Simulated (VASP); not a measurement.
# LuSe (Fm-3m) in VASP: a series of runs

One crystal, LuSe, is run at these levels: PBEsol; tasks: single point.

Program: VASP 6.6.1. These are calculated values, not measurements. Logs are shortened: lines on timing, memory, paths and dates and some standing lists are left out, and cuts for length are marked.

## (1) Starting point

The structure is cubic, space group Fm-3m (No. 225). Conventional cell: a = 5.576 Å, b = 5.576 Å, c = 5.576 Å, α = 90.00°, β = 90.00°, γ = 90.00°. Lu (site symmetry m-3m) is surrounded by 6 Se at 2.79 Å. Around Se (site symmetry m-3m) lie 6 Lu at 2.79 Å.

## (2) Single point, PBEsol

Contents of INCAR:

```
PREC = Accurate
ENCUT = 520
EDIFF = 1E-6
ISMEAR = -1
SIGMA = 0.1
LREAL = False
LASPH = True
NELM = 80
ALGO = Normal
ISIF = 2
LWAVE = False
LCHARG = True
GGA = PS
LELF = True
LVHAR = True
NBANDS = 22
```

Contents of KPOINTS:

```
Automatic mesh
0
Gamma
  6 6 6
```

Contents of POSCAR:

```
LuSe
1.0
    0.0000000000      2.7880000000      2.7880000000
    2.7880000000      0.0000000000      2.7880000000
    2.7880000000      2.7880000000      0.0000000000
Lu Se
1 1
Direct
    0.0000000000      0.0000000000      0.0000000000
    0.5000000000      0.5000000000      0.5000000000
```

Potentials or basis: VASP PAW PBE potentials, release 64 (Lu, Se).

The run is started by

```bash
$ cat potpaw_PBE.64/Lu/POTCAR potpaw_PBE.64/Se/POTCAR > POTCAR
$ mpirun -np 1 vasp_std > vasp.out
```

OUTCAR:

```text
PREC = Accurate
   ENCUT = 520
   EDIFF = 1E-6
   ISMEAR = -1
   LREAL = False
   LASPH = True
   NELM = 80
   ISIF = 2
   GGA = PS

 ion  position               nearest neighbor table
   1  0.000  0.000  0.000-   2 2.79   2 2.79   2 2.79   2 2.79   2 2.79   2 2.79
   2  0.500  0.500  0.500-   1 2.79   1 2.79   1 2.79   1 2.79   1 2.79   1 2.79

  LATTYP: Found a face centered cubic cell.
 ALAT       =     5.5760000000

  Lattice vectors:

 A1 = (   0.0000000000,   2.7880000000,   2.7880000000)
 A2 = (   2.7880000000,   0.0000000000,   2.7880000000)
 A3 = (   2.7880000000,   2.7880000000,   0.0000000000)

Analysis of symmetry for initial positions (statically):
=====================================================================
 Subroutine PRICEL returns:
 Original cell was already a primitive cell.

 Routine SETGRP: Setting up the symmetry group for a
 face centered cubic supercell.

 Subroutine GETGRP returns: Found 48 space group operations
 (whereof 48 operations were pure point group operations)
 out of a pool of 48 trial point group operations.

The static configuration has the point symmetry O_h .

Analysis of symmetry for dynamics (positions and initial velocities):
=====================================================================
 Subroutine PRICEL returns:
 Original cell was already a primitive cell.

 Routine SETGRP: Setting up the symmetry group for a
 face centered cubic supercell.

 Subroutine GETGRP returns: Found 48 space group operations
 (whereof 48 operations were pure point group operations)
 out of a pool of 48 trial point group operations.

The dynamic configuration has the point symmetry O_h .

 Subroutine INISYM returns: Found 48 space group operations
 (whereof 48 operations are pure point group operations),
 and found     1 'primitive' translations

----------------------------------------------------------------------------------------

                                     Primitive cell

  volume of cell :      43.3419

  direct lattice vectors                    reciprocal lattice vectors
     0.000000000  2.788000000  2.788000000    -0.179340029  0.179340029  0.179340029
     2.788000000  0.000000000  2.788000000     0.179340029 -0.179340029  0.179340029
     2.788000000  2.788000000  0.000000000     0.179340029  0.179340029 -0.179340029

  length of vectors
     3.942827412  3.942827412  3.942827412     0.310626042  0.310626042  0.310626042

  position of ions in fractional coordinates (direct lattice)
     0.000000000  0.000000000  0.000000000
     0.500000000  0.500000000  0.500000000

  ion indices of the primitive-cell ions
   primitive index   ion index
                 1           1
                 2           2

----------------------------------------------------------------------------------------

 KPOINTS: Automatic mesh

Automatic generation of k-mesh.
 Grid dimensions read from file:
 generate k-points for:    6    6    6

 Generating k-lattice:

  Cartesian coordinates                     Fractional coordinates (reciprocal lattice)
    -0.029890005  0.029890005  0.029890005     0.166666667  0.000000000  0.000000000
     0.029890005 -0.029890005  0.029890005     0.000000000  0.166666667  0.000000000
     0.029890005  0.029890005 -0.029890005     0.000000000  0.000000000  0.166666667

  Length of vectors
     0.051771007  0.051771007  0.051771007

  Shift w.r.t. Gamma in fractional coordinates (k-lattice)
     0.000000000  0.000000000  0.000000000

 Subroutine IBZKPT returns following result:
 ===========================================

 Found     16 irreducible k-points:

 Following reciprocal coordinates:
            Coordinates               Weight
  0.000000  0.000000  0.000000      1.000000
  0.166667  0.000000  0.000000      8.000000
  0.333333  0.000000  0.000000      8.000000
  0.500000  0.000000  0.000000      4.000000
  0.166667  0.166667  0.000000      6.000000
  0.333333  0.166667  0.000000     24.000000
[... 8 lines left out ...]
 -0.333333  0.333333  0.166667     24.000000
 -0.333333  0.500000  0.166667     12.000000
   k-points           NKPTS =     16   k-points in BZ     NKDIM =     16   number of bands    NBANDS=     22
   number of dos      NEDOS =    301   number of ions     NIONS =      2
   total plane-waves  NPLWV =  27000
   dimension x,y,z NGX =    30 NGY =   30 NGZ =   30
   dimension x,y,z NGXF=    60 NGYF=   60 NGZF=   60
   ions per type =               1   1
   NGX,Y,Z   is equivalent  to a cutoff of  12.65, 12.65, 12.65 a.u.
   NGXF,Y,Z  is equivalent  to a cutoff of  25.30, 25.30, 25.30 a.u.
 SYSTEM =  unknown system
   PREC   = accura    normal or accurate (medium, high low for compatibility)
   ISTART =      0    job   : 0-new  1-cont  2-samecut
   ICHARG =      2    charge: 1-file 2-atom 10-const
   ISPIN  =      1    spin polarized calculation?
   LNONCOLLINEAR =      F non collinear calculations
   LSORBIT =      F    spin-orbit coupling
   LASPH  =      T    aspherical Exc in radial PAW
   ENCUT  =  520.0 eV  38.22 Ry    6.18 a.u.   7.33  7.33  7.33*2*pi/ulx,y,z
   NELM   =     80;   NELMIN=  2; NELMDL= -5     # of ELM steps
   EDIFF  = 0.1E-05   stopping-criterion for ELM
   LREAL  =      F    real-space projection
   EDIFFG = 0.1E-04   stopping-criterion for IOM
   NSW    =      0    number of steps for IOM
   IBRION =     -1    ionic relax: 0-MD 1-quasi-New 2-CG
   NFREE  =      0    steps in history (QN), initial steepest desc. (CG)
   ISIF   =      2    stress and relaxation
   ISYM   =      2    0-nonsym 1-usesym 2-fastsym
   POTIM  = 0.5000    time-step for ionic-motion
   TEBEG  =    0.0;   TEEND  =   0.0 temperature during run
   PSTRESS=    0.0 pullay stress
   NELECT =      31.0000    total number of electrons
   NUPDOWN=      -1.0000    fix difference up-down
   EMIN   =  10.00;   EMAX   =-10.00  energy-range for DOS
   EFERMI =   0.00;   METHOD = LEGACY
   ISMEAR =    -1;   SIGMA  =   0.10  broadening in eV -4-tet -1-fermi 0-gaus
   EFERMI_NEDOS =   21; number of points for ismear=-14 and -15
   IALGO  =     38    algorithm
   IMIX   =      4    mixing-type and parameters
     AMIX     =   0.40;   BMIX     =  1.00
     AMIX_MAG =   1.60;   BMIX_MAG =  1.00
  volume/ion in A,a.u.               =      21.67       146.24
  Fermi-wavevector in a.u.,A,eV,Ry     =   1.464061  2.766675 29.163759  2.143476
  Thomas-Fermi vector in A             =   2.580082
   LORBIT       =      0    0 simple, 1 ext, 2 COOP (PROOUT), +10 PAW based schemes
   GGA     = PS    functional components
   LHFCALC =     F    Hartree Fock is set to
   AEXX    =    0.0000 exact exchange contribution
   IVDW    =     0    specifies the selected vdW correction
   LEPSILON=     F    determine dielectric tensor
   LRPA    =     F    only Hartree local field effects (RPA)
 non-spin polarized calculation
  energy-cutoff  :      520.00
  volume of cell :       43.34
 maximum number of plane-waves:      1211
 NGX is ok and might be reduce to    30
   NGX = 15   NGY = 15   NGZ = 15

 number of electron      30.9999993 magnetization

 Free energy of the ion-electron system (eV)
  ---------------------------------------------------
  ext. energy  EPLUGINS =         0.00000000
  ---------------------------------------------------
  free energy    TOTEN  =       -12.05574714 eV

  energy without entropy =      -12.03379697  energy(sigma->0) =      -12.04477205

 E-fermi :   5.7690     XC(G=0): -11.2478

 val. band max:        5.6560872570   @ k =   0.1667   0.0000   0.0000
 cond. band min:       5.9930444162   @ k =  -0.3333   0.3333   0.0000
 fundamental gap:      0.3369571592
 Fermi energy:         5.7689765655

 k-point     1 :       0.0000    0.0000    0.0000
  band No.  band energies     occupation
      1     -51.5945      2.00000
      2     -22.2611      2.00000
      3     -22.2611      2.00000
      4     -22.2611      2.00000
      5     -10.1133      2.00000
      6      -0.4814      2.00000
[... 14 lines left out ...]
     21       6.4147      0.00313
     22      12.2430      0.00000

 k-point     2 :       0.1667    0.0000    0.0000
  band No.  band energies     occupation
      1     -51.5933      2.00000
      2     -22.3110      2.00000
      3     -22.2648      2.00000
      4     -22.2648      2.00000
      5      -9.8301      2.00000
      6      -0.5514      2.00000
[... 14 lines left out ...]
     21       7.8944      0.00000
     22      13.3667      0.00000

 k-point     3 :       0.3333    0.0000    0.0000
  band No.  band energies     occupation
      1     -51.5907      2.00000
      2     -22.4083      2.00000
      3     -22.2722      2.00000
      4     -22.2722      2.00000
      5      -9.1880      2.00000
      6      -1.2849      2.00000
[... 14 lines left out ...]
     21      10.1695      0.00000
     22      12.9843      0.00000

 k-point     4 :       0.5000    0.0000    0.0000
  band No.  band energies     occupation
      1     -51.5895      2.00000
      2     -22.4557      2.00000
      3     -22.2759      2.00000
      4     -22.2759      2.00000
      5      -8.8094      2.00000
      6      -2.0308      2.00000
[... 14 lines left out ...]
     21      11.2823      0.00000
     22      12.5680      0.00000

 k-point     5 :       0.1667    0.1667    0.0000
  band No.  band energies     occupation
      1     -51.5928      2.00000
      2     -22.3055      2.00000
      3     -22.2763      2.00000
      4     -22.2762      2.00000
      5      -9.7711      2.00000
      6      -0.5504      2.00000
[... 14 lines left out ...]
     21       9.9046      0.00000
     22      13.7905      0.00000

 k-point     6 :       0.3333    0.1667    0.0000
  band No.  band energies     occupation
      1     -51.5907      2.00000
      2     -22.3752      2.00000
      3     -22.2875      2.00000
      4     -22.2856      2.00000
      5      -9.3355      2.00000
      6      -0.8879      2.00000
[... 14 lines left out ...]
     21      11.2408      0.00000
     22      12.9832      0.00000

 k-point     7 :       0.5000    0.1667    0.0000
  band No.  band energies     occupation
      1     -51.5890      2.00000
      2     -22.4310      2.00000
      3     -22.3018      2.00000
      4     -22.2874      2.00000
      5      -8.9143      2.00000
      6      -1.5401      2.00000
[... 14 lines left out ...]
     21      10.8759      0.00000
     22      12.3994      0.00000

 k-point     8 :      -0.3333    0.1667    0.0000
  band No.  band energies     occupation
      1     -51.5895      2.00000
      2     -22.4176      2.00000
      3     -22.3100      2.00000
      4     -22.2760      2.00000
      5      -8.9829      2.00000
      6      -1.4520      2.00000
[... 14 lines left out ...]
     21      12.4841      0.00000
     22      12.8493      0.00000

 k-point     9 :      -0.1667    0.1667    0.0000
  band No.  band energies     occupation
      1     -51.5916      2.00000
      2     -22.3565      2.00000
      3     -22.2932      2.00000
      4     -22.2647      2.00000
      5      -9.4612      2.00000
      6      -0.7673      2.00000
[... 14 lines left out ...]
     21      10.0400      0.00000
     22      13.3291      0.00000

 k-point    10 :       0.3333    0.3333    0.0000
  band No.  band energies     occupation
      1     -51.5894      2.00000
      2     -22.3808      2.00000
      3     -22.3067      2.00000
      4     -22.3067      2.00000
      5      -9.2946      2.00000
      6      -0.7300      2.00000
[... 14 lines left out ...]
     21      10.7007      0.00000
     22      13.9880      0.00000

 k-point    11 :       0.5000    0.3333    0.0000
  band No.  band energies     occupation
      1     -51.5882      2.00000
      2     -22.4008      2.00000
      3     -22.3332      2.00000
      4     -22.3105      2.00000
      5      -9.1122      2.00000
      6      -0.6370      2.00000
[... 14 lines left out ...]
     21       9.8299      0.00000
     22      13.2331      0.00000

 k-point    12 :      -0.3333    0.3333    0.0000
  band No.  band energies     occupation
      1     -51.5882      2.00000
      2     -22.3857      2.00000
      3     -22.3687      2.00000
      4     -22.2952      2.00000
      5      -8.9488      2.00000
      6      -0.9326      2.00000
[... 14 lines left out ...]
     21      10.7570      0.00000
     22      13.1396      0.00000

 k-point    13 :       0.5000    0.5000    0.0000
  band No.  band energies     occupation
      1     -51.5877      2.00000
      2     -22.4119      2.00000
      3     -22.3220      2.00000
      4     -22.3220      2.00000
      5      -9.2063      2.00000
      6      -0.4575      2.00000
[... 14 lines left out ...]
     21       9.9123      0.00000
     22      13.8800      0.00000

 k-point    14 :       0.5000    0.3333    0.1667
  band No.  band energies     occupation
      1     -51.5890      2.00000
      2     -22.3950      2.00000
      3     -22.3274      2.00000
      4     -22.2937      2.00000
      5      -9.0794      2.00000
      6      -1.0055      2.00000
[... 14 lines left out ...]
     21      10.8491      0.00000
     22      12.7370      0.00000

 k-point    15 :      -0.3333    0.3333    0.1667
  band No.  band energies     occupation
      1     -51.5882      2.00000
      2     -22.4003      2.00000
      3     -22.3444      2.00000
      4     -22.3050      2.00000
      5      -8.9488      2.00000
      6      -0.9567      2.00000
[... 14 lines left out ...]
     21      11.6467      0.00000
     22      13.1773      0.00000

 k-point    16 :      -0.3333    0.5000    0.1667
  band No.  band energies     occupation
      1     -51.5877      2.00000
      2     -22.3894      2.00000
      3     -22.3445      2.00000
      4     -22.3277      2.00000
      5      -9.0499      2.00000
      6      -0.5040      2.00000
[... 14 lines left out ...]
     21      10.7501      0.00000
     22      13.6082      0.00000

------------------------ aborting loop because EDIFF is reached ----------------------------------------

  FORCE on cell =-STRESS in cart. coord.  units (eV):
  Direction    XX          YY          ZZ          XY          YZ          ZX
  --------------------------------------------------------------------------------------
  -------------------------------------------------------------------------------------
  Total       -0.1959049     -0.1959049     -0.1959049      0.0000000      0.0000000      0.0000000
  in kB       -7.2418178     -7.2418178     -7.2418178      0.0000000      0.0000000      0.0000000
  external PRESSURE =      -7.2418178 kB  Pullay stress =       0.0000000 kB

 VOLUME and BASIS-vectors are now :
 -----------------------------------------------------------------------------
  energy-cutoff  :      520.00
  volume of cell :       43.34
      direct lattice vectors                 reciprocal lattice vectors
     0.000000000  2.788000000  2.788000000    -0.179340029  0.179340029  0.179340029
     2.788000000  0.000000000  2.788000000     0.179340029 -0.179340029  0.179340029
     2.788000000  2.788000000  0.000000000     0.179340029  0.179340029 -0.179340029

 POSITION                                       TOTAL-FORCE (eV/Angst)
 -----------------------------------------------------------------------------------
      0.00000      0.00000      0.00000         0.000000      0.000000      0.000000
      2.78800      2.78800      2.78800        -0.000000     -0.000000     -0.000000
 -----------------------------------------------------------------------------------
    total drift:                               -0.000000      0.000000      0.000000

  FREE ENERGIE OF THE ION-ELECTRON SYSTEM (eV)
  ---------------------------------------------------
  free  energy   TOTEN  =       -12.0557471364 eV

  energy  without entropy=      -12.0337969672  energy(sigma->0) =      -12.04477205
```

Run time: 48 s. Hardware: 1 thread of AMD EPYC 7R13, shared host; peak memory 0.15 GiB.

Results:

| Item | Value |
| --- | --- |
| Free energy | -12.0557 eV |
| Pressure | -0.7 GPa |
| Band gap on the k mesh | none (metal or under the smearing width) |

Caveat: the PAW data sets were made with another functional, which shifts forces and pressure a little.

## (3) Single point, PBEsol

Contents of INCAR:

```
SYSTEM = LuSe
ALGO = Normal ; EDIFF = 1E-6
ENCUT = 520 ; GGA = PS
ISIF = 2 ; ISMEAR = -1
LASPH = .TRUE. ; LCHARG = .FALSE.
LREAL = .FALSE. ; LWAVE = .FALSE.
NBANDS = 22 ; NELM = 60
PREC = Accurate ; SIGMA = 0.1
```

Contents of KPOINTS:

```
k-points
0
G
  7 7 7
  0 0 0
```

POSCAR is that of step 2.

Potentials or basis: VASP PAW PBE potentials, release 64 (Lu, Se).

The run is started by

```bash
$ cat potpaw_PBE.64/Lu/POTCAR potpaw_PBE.64/Se/POTCAR > POTCAR
$ mpirun -np 1 vasp_std > vasp.out
```

It took 56 s on 1 thread of AMD EPYC 7R13, shared host; peak memory 0.16 GiB.

The run converged. Its results:

* Free energy: -12.0436 eV
* Pressure: -0.7 GPa
* Band gap on the k mesh: none (metal or under the smearing width)

Levels at points of the mesh, in eV from the Fermi level:
```tsv
k point	band 12	band 13	band 14	band 15	band 16	band 17	band 18	band 19	band 20	band 21
(0.00, 0.00, 0.00)	-6.08	-2.97	-2.97	-2.97	-0.28	-0.28	-0.28	0.21	0.63	0.63
```

Caveat: the PAW data sets were made with another functional, which shifts forces and pressure a little.

## (4) Single point, PBEsol

Contents of INCAR:

```
SYSTEM = LuSe
PREC     = Accurate       ! precision mode
ENCUT    = 520            ! plane-wave cutoff, eV
EDIFF    = 1E-6           ! SCF threshold, eV
ISMEAR   = -1             ! smearing method
SIGMA    = 0.1            ! smearing width, eV
LREAL    = .FALSE.        ! projectors in reciprocal space
LASPH    = .TRUE.         ! aspherical terms in the spheres
NELM     = 60             ! most SCF steps
ALGO     = Normal         ! electronic algorithm
ISIF     = 2              ! what is computed and relaxed
LWAVE    = .FALSE.        ! write WAVECAR
LCHARG   = .TRUE.         ! write CHGCAR
GGA      = PS             ! functional
LELF     = .TRUE.         ! ELF
LVHAR    = .TRUE.       
NBANDS   = 22             ! bands
```

Contents of KPOINTS:

```
regular mesh
0
G
  9 9 9
  0 0 0
```

POSCAR is that of step 3.

The run is started by

```bash
$ cat potpaw_PBE.64/Lu/POTCAR potpaw_PBE.64/Se/POTCAR > POTCAR
$ mpirun -np 1 vasp_std > vasp.out
```

It took 83 s on 1 thread of AMD EPYC 7R13, shared host; peak memory 0.17 GiB.

It converged, with:

| Item | Value |
| --- | --- |
| Free energy | -12.0520 eV |
| Pressure | -0.8 GPa |
| Band gap on the k mesh | none (metal or under the smearing width) |

Levels at points of the mesh, in eV from the Fermi level:
| k point | band 12 | band 13 | band 14 | band 15 | band 16 | band 17 | band 18 | band 19 | band 20 | band 21 |
| --- | --- | --- | --- | --- | --- | --- | --- | --- | --- | --- |
| (0.00, 0.00, 0.00) | -6.04 | -2.92 | -2.92 | -2.92 | -0.24 | -0.24 | -0.24 | 0.25 | 0.68 | 0.68 |

Caveat: the PAW data sets were made with another functional, which shifts forces and pressure a little. Spin-orbit coupling is left out, which matters for the levels of Lu.

## (5) Overview

| k mesh | gap on the mesh (eV) | pressure (GPa) |
| --- | --- | --- |
| 6 × 6 × 6 | none | -0.7 |
| 7 × 7 × 7 | none | -0.7 |
| 9 × 9 × 9 | none | -0.8 |

Alike in all rows: task single point; level PBEsol; potentials or basis VASP PAW PBE potentials, release 64 (Lu, Se); no spin polarisation; cell as given; cutoff (eV) 520; smearing fermi-dirac 0.1 eV.

Every run on the cell as given and a fine mesh finds a metal.

Caveats: the PAW data sets were made with another functional, which shifts forces and pressure a little.

Absolute energies hang on the potentials; compare differences alone.
